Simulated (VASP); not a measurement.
# ScSi2Ni (Cmmm) in VASP: single point with PBE

Aim: the single point of ScSi2Ni with PBE.

All numbers are computed with VASP 6.6.1; they aren't measurements. Logs are shortened: lines on timing, memory, paths and dates and some standing lists are left out, and cuts for length are marked.

## Step 1: The cell of the first run

The structure is orthorhombic, space group Cmmm (No. 65). The conventional cell has a = 4.944 Å, b = 8.029 Å, c = 3.096 Å, α = 90.00°, β = 90.00°, γ = 90.00°. Within 3.1 Å of Ni (site symmetry mmm) lie 4 Si at 2.36 Å and 4 Sc at 2.92 Å and 2 Ni at 3.10 Å. Within 3.7 Å of Sc (site symmetry mmm) lie 8 Si at 2.82 Å and 4 Ni at 2.92 Å and 2 Sc at 3.10 Å. Within 3.1 Å of Si (site symmetry 2/m) lie 2 Ni at 2.36 Å and 4 Si at 2.47 to 3.10 Å and 4 Sc at 2.82 Å.

## Step 2: Single point, PBE, collinear spin, ferromagnetic start

Contents of INCAR:

```
  PREC = Accurate
  ENCUT = 520
  EDIFF = 1E-7
  ISMEAR = -1
  SIGMA = 0.05
  LREAL = F
  LASPH = T
  NELM = 150
  ALGO = Normal
  ISIF = 2
  LWAVE = F
  LCHARG = F
  ISPIN = 2
  MAGMOM = 1 0 0 0
  LORBIT = 11
  LMAXMIX = 4
  GGA = PE
  NBANDS = 26
```

Contents of KPOINTS:

```
regular mesh
0
Gamma
  7 5 5
```

Contents of POSCAR:

```
ScSi2Ni
1.0
    3.0955704404      0.0000000000      0.0000000000
    0.0000000000      2.4722220332      4.0144172644
    0.0000000000     -2.4722220332      4.0144172644
Ni Sc Si
1 1 2
Direct
    0.5000000000      0.5537497076      0.5537497076
    0.0000000000      0.0537499065      0.0537499065
    0.5000000000      0.0537486112      0.5537507748
    0.5000000000      0.5537507748      0.0537486112
```

Potentials or basis: VASP PAW PBE potentials, release 64 (Ni, Sc_sv, Si).

Started as:

```bash
$ cat potpaw_PBE.64/Ni/POTCAR potpaw_PBE.64/Sc_sv/POTCAR potpaw_PBE.64/Si/POTCAR > POTCAR
$ mpirun -np 1 vasp_std > vasp.out
```

OUTCAR:

```text
PREC = Accurate
   ENCUT = 520
   EDIFF = 1E-7
   ISMEAR = -1
   LREAL = F
   LASPH = T
   NELM = 150
   ISIF = 2
   ISPIN = 2
   LORBIT = 11
   GGA = PE

 ion  position               nearest neighbor table
   1  0.500  0.554  0.554-   3 2.36   4 2.36   4 2.36   3 2.36   2 2.92   2 2.92   2 2.92   2 2.92

   2  0.000  0.054  0.054-   3 2.82   4 2.82   3 2.82   4 2.82   4 2.82   3 2.82   4 2.82   3 2.82
                             1 2.92   1 2.92   1 2.92   1 2.92
   3  0.500  0.054  0.554-   1 2.36   1 2.36   4 2.47   4 2.47   2 2.82   2 2.82   2 2.82   2 2.82

   4  0.500  0.554  0.054-   1 2.36   1 2.36   3 2.47   3 2.47   2 2.82   2 2.82   2 2.82   2 2.82

  LATTYP: Found a base centered orthorhombic cell.
 ALAT       =     4.9444440664
 B/A-ratio  =     1.6238093547
 C/A-ratio  =     0.6260704740

  Lattice vectors:

 A1 = (   0.0000000000,   2.4722220332,  -4.0144172644)
 A2 = (   0.0000000000,   2.4722220332,   4.0144172644)
 A3 = (   3.0955704404,   0.0000000000,   0.0000000000)

Analysis of symmetry for initial positions (statically):
=====================================================================
 Subroutine PRICEL returns:
 Original cell was already a primitive cell.

 Routine SETGRP: Setting up the symmetry group for a
 base centered orthorhombic supercell.

 Subroutine GETGRP returns: Found  8 space group operations
 (whereof  4 operations were pure point group operations)
 out of a pool of  8 trial point group operations.

The static configuration has the point symmetry C_2v.
 The point group associated with its full space group is D_2h.

Analysis of symmetry for dynamics (positions and initial velocities):
=====================================================================
 Subroutine PRICEL returns:
 Original cell was already a primitive cell.

 Routine SETGRP: Setting up the symmetry group for a
 base centered orthorhombic supercell.

 Subroutine GETGRP returns: Found  8 space group operations
 (whereof  4 operations were pure point group operations)
 out of a pool of  8 trial point group operations.

The dynamic configuration has the point symmetry C_2v.
 The point group associated with its full space group is D_2h.

Analysis of structural, dynamic, and magnetic symmetry:
=====================================================================
 Subroutine PRICEL returns:
 Original cell was already a primitive cell.

 Routine SETGRP: Setting up the symmetry group for a
 base centered orthorhombic supercell.

 Subroutine GETGRP returns: Found  8 space group operations
 (whereof  4 operations were pure point group operations)
 out of a pool of  8 trial point group operations.

[... 129 lines left out ...]
   LORBIT       =     11    0 simple, 1 ext, 2 COOP (PROOUT), +10 PAW based schemes
   GGA     = PE    functional components
   LHFCALC =     F    Hartree Fock is set to
   AEXX    =    0.0000 exact exchange contribution
   IVDW    =     0    specifies the selected vdW correction
   LEPSILON=     F    determine dielectric tensor
   LRPA    =     F    only Hartree local field effects (RPA)
 spin polarized calculation
  energy-cutoff  :      520.00
  volume of cell :       61.44
 maximum number of plane-waves:      1685
 NGX is ok and might be reduce to    24
   NGX = 11   NGY = 17   NGZ = 17

 number of electron      28.9999998 magnetization      -0.0009803

 number of electron      28.9999998 magnetization       0.0000405

 Free energy of the ion-electron system (eV)
  ---------------------------------------------------
  ext. energy  EPLUGINS =         0.00000000
  ---------------------------------------------------
  free energy    TOTEN  =       -24.34355592 eV

  energy without entropy =      -24.33233453  energy(sigma->0) =      -24.33794523

 E-fermi :   7.6694     XC(G=0): -11.2257

 val. band max:        7.6630518072   @ k =   0.2857  -0.4000   0.2000
 cond. band min:       7.7118994374   @ k =   0.0000   0.2000   0.2000
 fundamental gap:      0.0488476303
 Fermi energy:         7.6693509582

 spin component 1

 k-point     1 :       0.0000    0.0000    0.0000
  band No.  band energies     occupation
      1     -41.5148      1.00000
      2     -20.2116      1.00000
      3     -20.1476      1.00000
      4     -20.0484      1.00000
      5      -3.8507      1.00000
      6       1.5217      1.00000
[... 685 lines left out ...]
     25      15.7989      0.00000
     26      16.1339      0.00000

 [... further k-points ...]

 spin component 2

 k-point     1 :       0.0000    0.0000    0.0000
  band No.  band energies     occupation
      1     -41.5147      1.00000
      2     -20.2116      1.00000
      3     -20.1476      1.00000
      4     -20.0484      1.00000
      5      -3.8507      1.00000
      6       1.5217      1.00000
[... 685 lines left out ...]
     25      15.7990      0.00000
     26      16.1339      0.00000

 [... further k-points ...]
[... 5 lines left out ...]
  --------------------------------------------------------------------------------------
  -------------------------------------------------------------------------------------
  Total       -1.0098312      0.7105163      0.5723661      0.0000000      0.0000000      0.0000000
  in kB      -26.3316873     18.5269520     14.9246387      0.0000000      0.0000000      0.0000000
  external PRESSURE =       2.3733011 kB  Pullay stress =       0.0000000 kB

 VOLUME and BASIS-vectors are now :
 -----------------------------------------------------------------------------
  energy-cutoff  :      520.00
  volume of cell :       61.44
      direct lattice vectors                 reciprocal lattice vectors
     3.095570440  0.000000000  0.000000000     0.323042237  0.000000000  0.000000000
     0.000000000  2.472222033  4.014417264     0.000000000  0.202247206  0.124551079
     0.000000000 -2.472222033  4.014417264     0.000000000 -0.202247206  0.124551079

 POSITION                                       TOTAL-FORCE (eV/Angst)
 -----------------------------------------------------------------------------------
      1.54779      0.00000      4.44596         0.000000      0.000000     -0.000000
      0.00000      0.00000      0.43155         0.000000      0.000000      0.000000
      1.54779     -1.23612      2.43876         0.000000      0.000000     -0.000000
      1.54779      1.23612      2.43876         0.000000     -0.000000     -0.000000
 -----------------------------------------------------------------------------------
    total drift:                                0.000000     -0.000000     -0.002225

  FREE ENERGIE OF THE ION-ELECTRON SYSTEM (eV)
  ---------------------------------------------------
  free  energy   TOTEN  =       -24.3435559223 eV

  energy  without entropy=      -24.3323345294  energy(sigma->0) =      -24.33794523

 total charge

# of ion       s       p       d       tot
------------------------------------------
    1        0.491   0.463   8.425   9.379
    2        2.202   6.174   1.157   9.533
    3        0.762   0.879   0.000   1.641
    4        0.762   0.879   0.000   1.641
--------------------------------------------------
tot          4.218   8.394   9.582  22.194

 magnetization (x)

# of ion       s       p       d       tot
------------------------------------------
    1        0.000  -0.000   0.000   0.000
    2       -0.000  -0.000   0.000   0.000
    3       -0.000  -0.000   0.000  -0.000
    4       -0.000  -0.000   0.000  -0.000
--------------------------------------------------
tot          0.000  -0.000   0.000   0.000
```

stdout:

```text
POSCAR found type information on POSCAR NiScSi
 POSCAR found :  3 types and       4 ions
 scaLAPACK will be used
 LDA part: xc-table for (Slater+PW92), standard interpolation
 POSCAR, INCAR and KPOINTS ok, starting setup
 FFT: planning ... GRIDC
 FFT: planning ... GRID_SOFT
 FFT: planning ... GRID
 WAVECAR not read
 entering main loop
```

Wall time 3 min (1 thread of AMD EPYC 7R43 (Zen 3), shared host); peak memory 0.22 GiB.

Results:

```yaml
Free_energy: -24.3436 eV
Pressure: 0.2 GPa
Net_moment: 0.00 μB per cell
Valence_electrons_inside_the_program's_atomic_spheres: Ni 9.38; Sc 9.53; Si 1.64
```

Levels at points of the mesh, in eV from the Fermi level:
Spin up:
```tsv
k point	band 12	band 13	band 14	band 15	band 16	band 17	band 18	band 19
(0.00, 0.00, 0.00)	-1.42	-1.40	-0.96	-0.94	0.08	2.38	2.54	3.16
```
Spin down:
```
           k point  band 12  band 13  band 14  band 15  band 16  band 17  band 18  band 19
(0.00, 0.00, 0.00)    -1.42    -1.40    -0.96    -0.94     0.08     2.38     2.54     3.16
```

Caveat: the moments typed at the start vanished in this run.
